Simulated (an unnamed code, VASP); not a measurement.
# Ta4GaSe8: VASP beside the unnamed code, part 2 of 2

Wanted: the spread between two codes on one cell, functional and k mesh. The cell is taken from a series of runs on this material, whose earlier steps may have relaxed, scaled, displaced or heated it; both programs get it as it stands.

VASP 6.6.1 and the unnamed code.

So far: The structure; VASP: relaxation of cell and atoms, PBEsol.

### 3. The unnamed code: relaxation of cell and atoms, PBEsol

Level of this step: the unnamed code beside VASP: Kohn-Sham DFT, plane waves, PBEsol (unnamed code).

The unnamed code runs on its default PAW (the set named soft_2) files.

The same cell, functional, mesh and smearing now go to the unnamed code, which takes its cutoff from its data sets.

input.yaml

```yaml
crystal:
  lattice:
    - [0.0, 5.179, 5.179]
    - [5.179, 0.0, 5.179]
    - [5.179, 5.179, 0.0]
  atoms:
    - { symbol: Ta, position: [0.60247, 0.60247, 0.60247] }
    - { symbol: Ta, position: [0.19259, 0.60247, 0.60247] }
    - { symbol: Ta, position: [0.60247, 0.60247, 0.19259] }
    - { symbol: Ta, position: [0.60247, 0.19259, 0.60247] }
    - { symbol: Ga, position: [0.0, 0.0, 0.0] }
    - { symbol: Se, position: [0.3643, 0.3643, 0.3643] }
    - { symbol: Se, position: [0.9071, 0.3643, 0.3643] }
    - { symbol: Se, position: [0.3643, 0.3643, 0.9071] }
    - { symbol: Se, position: [0.3643, 0.9071, 0.3643] }
    - { symbol: Se, position: [0.8646, 0.8646, 0.8646] }
    - { symbol: Se, position: [0.4062, 0.8646, 0.8646] }
    - { symbol: Se, position: [0.8646, 0.8646, 0.4062] }
    - { symbol: Se, position: [0.8646, 0.4062, 0.8646] }
kpoints:
  mp_grid: { grid: [6, 6, 6] }
hamiltonian:
  xc: pbesol
scf:
  occupations: { method: gaussian, width: 0.1 }
output:
  forces: true
  stress: true
  eigenvalues: true
relax:
  adjacent_minimum: "off"
  f_tol: 0.005
  max_steps: 60
  cell: { stress_tol: 0.03 }
```

Launch:

```
$ dft run input.yaml --threads 4 --pin off --max-ram 16384MiB --backend cpu --events-out ev --progress --plain --runs-dir out
```

Numbers of over 12 decimals in the logs are rounded to 6 here.

Log:

```text
Engine: dft, aarch64-unknown-linux-gnu
Pseudopotentials: kind: paw
Pseudopotential: Ta, paw, valence charge 13, recommended cutoff 420 eV (normal), Ta.paw
Pseudopotential: Ga, paw, valence charge 13, recommended cutoff 420 eV (normal), Ga.paw
Pseudopotential: Se, paw, valence charge 16, recommended cutoff 420 eV (normal), Se.paw
Functional definition: PBEsol
  exchange = pbesol_x
  correlation = pbesol_c
Crystal: 13 atoms, lattice volume = 277.823 Å³
Basis set: ecut = 420 eV, 5521 PW (Γ), exchange–correlation on 100×100×100 points (8 copies of the dense FFT grid, shifted against one another)
Bands: 116, of which v1, the nominal top of the filled ones, is band 97 counted from 1 (96 counted from 0)
Symmetry: 24 space group operations
Space group: F-43m (ITA 216), of the structure as read, at distance tolerance 6.5e-5 Å
k-points: 16 of 216 (time reversal used)
Non-local potential: Ta, projectors of the file, l = 0: 3, l = 1: 2, l = 2: 2, l = 3: 1
Non-local potential: Ga, projectors of the file, l = 0: 2, l = 1: 2, l = 2: 3, l = 3: 1
Non-local potential: Se, projectors of the file, l = 0: 2, l = 1: 2, l = 2: 3, l = 3: 1
PAW form: soft (Blöchl's): semilocal exchange-correlation on the pseudo side does not see the compensation charge
PAW frozen core: Ta, regenerated for the run's functional, and the local potential with it (the file was generated under x = pbe(κ = 0.804, μ = 0.219515), c = pbe(β = 0.066725))
PAW frozen core: Ga, regenerated for the run's functional, and the local potential with it (the file was generated under x = pbe(κ = 0.804, μ = 0.219515), c = pbe(β = 0.066725))
PAW frozen core: Se, regenerated for the run's functional, and the local potential with it (the file was generated under x = pbe(κ = 0.804, μ = 0.219515), c = pbe(β = 0.066725))
PAW one-centre angular grid: Ta, 590 points (default); XC on 64 Gauss nodes
PAW one-centre angular grid: Ga, 590 points (default); XC on 64 Gauss nodes
PAW one-centre angular grid: Se, 590 points (default); XC on 64 Gauss nodes
Initial density: superposition of atomic densities (neutral atoms: chi_scale 0, normalization atom), corrected by the library's trained network
Initial wavefunctions: pseudopotential atomic-orbital guess
Functional: x = pbesol(κ = 0.804, μ = 0.123457), c = pbesol(β = 0.046)
SCF iter   1: F=—  HF=-86372.957503 eV  |F-HF|=—  |Δ(HF+E_count)|=         —  Δρ=3.78e-3  dr2=5.27e-2  ethr=1.77e-3  ⟨swp⟩=5.6  Hψ=7471  notcnv=0  defer=7
preconditioner: auto → LDOS  [metal: Δε(μ)=0.016 eV  Ē_g=9.842 eV  σ=0.100 eV  W_gap=0.09  n_scr=64 (ndim 8)  ℏωp=20.1 eV  f_vac=0.037  D(μ)=7.05/eV (n_scr^D=58)  β→1.0]
SCF iter   2: F=—  HF=-86372.960471 eV  |F-HF|=—  |Δ(HF+E_count)|=   2.97e-3  Δρ=2.27e-3  dr2=2.06e-2  ethr=2.73e-5  ⟨swp⟩=2.0  Hψ=3779  notcnv=0  defer=138
SCF iter   3: F=—  HF=-86372.950789 eV  |F-HF|=—  |Δ(HF+E_count)|=   9.68e-3  Δρ=4.26e-4  dr2=7.22e-4  ethr=1.07e-5  ⟨swp⟩=2.0  Hψ=3193  notcnv=0  defer=138
SCF iter   4: F=—  HF=-86372.950680 eV  |F-HF|=—  |Δ(HF+E_count)|=   1.09e-4  Δρ=1.00e-4  dr2=3.99e-5  ethr=3.74e-7  ⟨swp⟩=2.0  Hψ=3193  notcnv=0  defer=138
SCF iter   5: F=—  HF=-86372.950485 eV  |F-HF|=—  |Δ(HF+E_count)|=   1.96e-4  Δρ=4.38e-5  dr2=3.78e-6  ethr=2.07e-8  ⟨swp⟩=2.0  Hψ=2361  notcnv=0  defer=138
SCF iter   6: F=—  HF=-86372.950483 eV  |F-HF|=—  |Δ(HF+E_count)|=   2.05e-6  Δρ=1.55e-5  dr2=5.45e-7  ethr=1.96e-9  ⟨swp⟩=2.1  Hψ=2355  notcnv=0  defer=138
SCF iter   7: F=-86372.950483 eV  HF=-86372.950483 eV  |F-HF|=5.92e-8  |Δ(HF+E_count)|=   1.18e-8  Δρ=4.62e-6  dr2=8.98e-8  ethr=5.18e-11  ⟨swp⟩=9.1  Hψ=8399  notcnv=0
SCF 1 converged in 7 iterations: F = -86372.950483 eV  dr2 = 8.98e-8
  greatest PAW one-centre occupation: 1.000 electrons in one spin orbital (limit 2), on the Se atom at site 5 (counted from 0), in its partial waves of l = 2
relax step   1: F+E_penalty+E_count = -86372.95048252 eV  Δ(F+E_penalty+E_count) = +0.000e0 eV  max|allowed force component| = 1.386e-1 eV/Å  Δτ_max = 0.0000 Å  P = -0.061 GPa  Ω = 277.823 Å³  (7 SCF iters, dr2 threshold 1.00e-7 eV, accepted)
Crystal: 13 atoms, lattice volume = 270.231 Å³
Basis set: ecut = 420 eV, 5209 PW (Γ), exchange–correlation on 100×100×100 points (8 copies of the dense FFT grid, shifted against one another)
Initial density: handed on by an earlier stage of this run
Initial wavefunctions: those handed on with the density
iter 1 solved again at ethr=1.48e-4 eV; its pass at ethr=3.10e-3 eV (dr2=2.86e-1 eV) is discarded
SCF iter   1: F=—  HF=-86372.953842 eV  |F-HF|=—  |Δ(HF+E_count)|=         —  Δρ=5.67e-3  dr2=2.87e-1  ethr=1.48e-4  ⟨swp⟩=1.5  Hψ=8756  notcnv=0
preconditioner: auto → LDOS  [metal: Δε(μ)=0.042 eV  Ē_g=9.898 eV  σ=0.100 eV  W_gap=0.23  n_scr=64 (ndim 8)  ℏωp=20.3 eV  f_vac=0.027  D(μ)=7.14/eV (n_scr^D=58)  β→1.0]
[...]
basis re-selected at this cell: Δ(F+E_penalty+E_count) = +3.129e-4 eV, ΔP = -0.001 GPa vs the last step (what re-selecting the basis moved, of the pressure what is left beyond the Pulay correction that the steps carried, after the strain that the cell walked since its last selection, with what the two solves' SCF thresholds leave and, on support functions, any second-order correction that the steps lacked; it is no m [...]
SCF converged after 5 iterations
Free energy (F): -86372.961748 eV
Harris-Foulkes:  -86372.961748 eV  (|F-HF|=0.00e0)
Internal energy: -86372.926246 eV  (E = F + TS)
E sigma→0 (E₀):  -86372.943997 eV
Entropy (-TS):   -0.035502 eV (-2.731 meV/atom)
Fermi energy:    12.099757 eV
--- Per-component energies (eV) ---
  E_band       = -3481.359955
  E_kinetic    = 2538.653826
  E_local      = -23612.395226  (includes V_loc(G=0)·N_el)
  E_nonlocal   = -4245.183340
  E_hartree    = 11317.005985
  E_xc         = -1767.513386
  E_vxc        = -1664.099658  (∫ρ·V_xc dr)
  E_paw        = -49984.206649  (= ΣΔE_a)
  E_vpaw       = 867.656839  (= ΣTr[D̂ρ^β])
  E_aug_tail   = -0.004237  (compensation charges beyond the density's cutoff)
  E_ewald      = -20629.068386
  E_core_change = 9.785167  (= ΣΔE_core)
  E_smearing   = -0.035502  (= −TS)
  E_closure    = -0.000000  (closes the sum)
  Σ components = -86372.961748   (vs F -86372.961748, Δ=0.00e0)
--- Forces (eV/Å), atoms counted from 1 ---
  atom   1  Ta    -0.00001633    -0.00001633    -0.00001633
  atom   2  Ta    -0.00001633     0.00001633     0.00001633
  atom   3  Ta     0.00001633     0.00001633    -0.00001633
  atom   4  Ta     0.00001633    -0.00001633     0.00001633
  atom   5  Ga     0.00000000     0.00000000     0.00000000
  atom   6  Se    -0.00007148    -0.00007148    -0.00007148
  atom   7  Se    -0.00007148     0.00007148     0.00007148
  atom   8  Se     0.00007148     0.00007148    -0.00007148
  atom   9  Se     0.00007148    -0.00007148     0.00007148
  atom  10  Se     0.00008749     0.00008749     0.00008749
  atom  11  Se     0.00008749    -0.00008749    -0.00008749
  atom  12  Se    -0.00008749    -0.00008749     0.00008749
  atom  13  Se    -0.00008749     0.00008749    -0.00008749
  max |Σ_I F_I| component: 5.27e-17 eV/Å
--- Stress (GPa, compression-positive) ---
        0.000808      -0.000000      -0.000000
       -0.000000       0.000808       0.000000
       -0.000000       0.000000       0.000808
  P = ⅓ Tr σ = 0.0008 GPa (0.008 kbar)
--- Band table (eV; the first three rows and the last of 16) ---
  k-point 0: bands = [... 93 lower, 10.7454, 10.8470, 10.8470, 12.1952, 12.1952, 12.1952, 12.3731, 14.3450, ... 15 higher]
  k-point 1: bands = [... 93 lower, 10.6322, 11.0381, 11.0381, 12.2326, 12.2563, 12.2563, 12.5636, 14.2991, ... 15 higher]
  k-point 2: bands = [... 93 lower, 10.3923, 11.2241, 11.2241, 12.2112, 12.3291, 12.3291, 12.7334, 14.1478, ... 15 higher]
  k-point 15: bands = [... 93 lower, 10.7295, 11.3841, 11.5144, 11.9780, 12.3399, 12.4560, 13.7018, 14.0033, ... 15 higher]
--- Relaxed structure (5 steps of the walk, 4 accepted, 1 SCFs on fresh bases) ---
  F+E_penalty+E_count = -86372.96174790 eV   max|allowed force component| = 8.749e-5 eV/Å   (the final SCF, on the basis selected at the relaxed cell)
  cell:  # Å, volume = 276.1294 Å³
    - [0, 5.168457, 5.168457]
    - [5.168457, 0, 5.168457]
    - [5.168457, 5.168457, 0]
  atoms:
    - { symbol: Ta, position: [0.602541, 0.602541, 0.602541] }
    - { symbol: Ta, position: [0.192376, 0.602541, 0.602541] }
    - { symbol: Ta, position: [0.602541, 0.602541, 0.192376] }
    - { symbol: Ta, position: [0.602541, 0.192376, 0.602541] }
    - { symbol: Ga, position: [0, 0, 0] }
    - { symbol: Se, position: [0.363322, 0.363322, 0.363322] }
    - { symbol: Se, position: [0.910034, 0.363322, 0.363322] }
    - { symbol: Se, position: [0.363322, 0.363322, 0.910034] }
    - { symbol: Se, position: [0.363322, 0.910034, 0.363322] }
    - { symbol: Se, position: [0.864103, 0.864103, 0.864103] }
    - { symbol: Se, position: [0.407691, 0.864103, 0.864103] }
    - { symbol: Se, position: [0.864103, 0.864103, 0.407691] }
    - { symbol: Se, position: [0.864103, 0.407691, 0.864103] }
```

It took 100 s on 4 threads of Arm Neoverse V1, shared host; peak memory 1.2 GiB.

The column dr2 measures how far the density is from self-consistency, as an energy; F and HF (Harris–Foulkes) agree once it is small.

### 4. Side by side

Known differences besides the potentials themselves: the data sets hold 193 valence electrons in the unnamed code (on its default PAW (the set named soft_2) files) and 105 in VASP; the cutoff is 420 eV in the unnamed code and 500 eV in VASP; the unnamed code makes its cores anew for this functional, VASP keeps those of its PBE data sets; the unnamed code adds a Pulay correction to the stress that steers its cell, VASP none. Total energies have different zeros and are not compared.

Both answers:

```csv
quantity,unnamed code,VASP,difference
volume (Å³),276.13,276.62,-0.18 %
"edge a after relaxation, in the typed setting (Å)",7.309,7.314,-0.06 %
```

### 5. What came out

```yaml
difference_in_volume_relaxation_of_cell_and_atoms_pbesol: -0.18 %
```

What this shows: The difference in volume is -0.18 % (relaxation of cell and atoms, PBEsol), within the 1.2 % picked in this series as the mark of a large difference, as far as the stopping tolerances let one tell. The data sets hold unlike numbers of valence electrons (193 in the unnamed code and 105 in VASP), so part of the differences may come from the potentials. 2 further pairs of this series are not shown here. How closely two codes agree says nothing of how well the functional describes the real material.

[Lines on the potential files, build, host, timing and source positions are cut from VASP's logs without a mark.]

[Logs are printed without paths, hosts, clocks, repeated set-up lines and the standing remarks that a program may print on its own settings, such as how far it seeks lower states.]

[Hosts, paths, dates, database ids (printed as entryN), source tags and the programs' standing remarks are cut or masked in the printed files.]

[VASP runs that did not converge can be left out without a line of their own.]
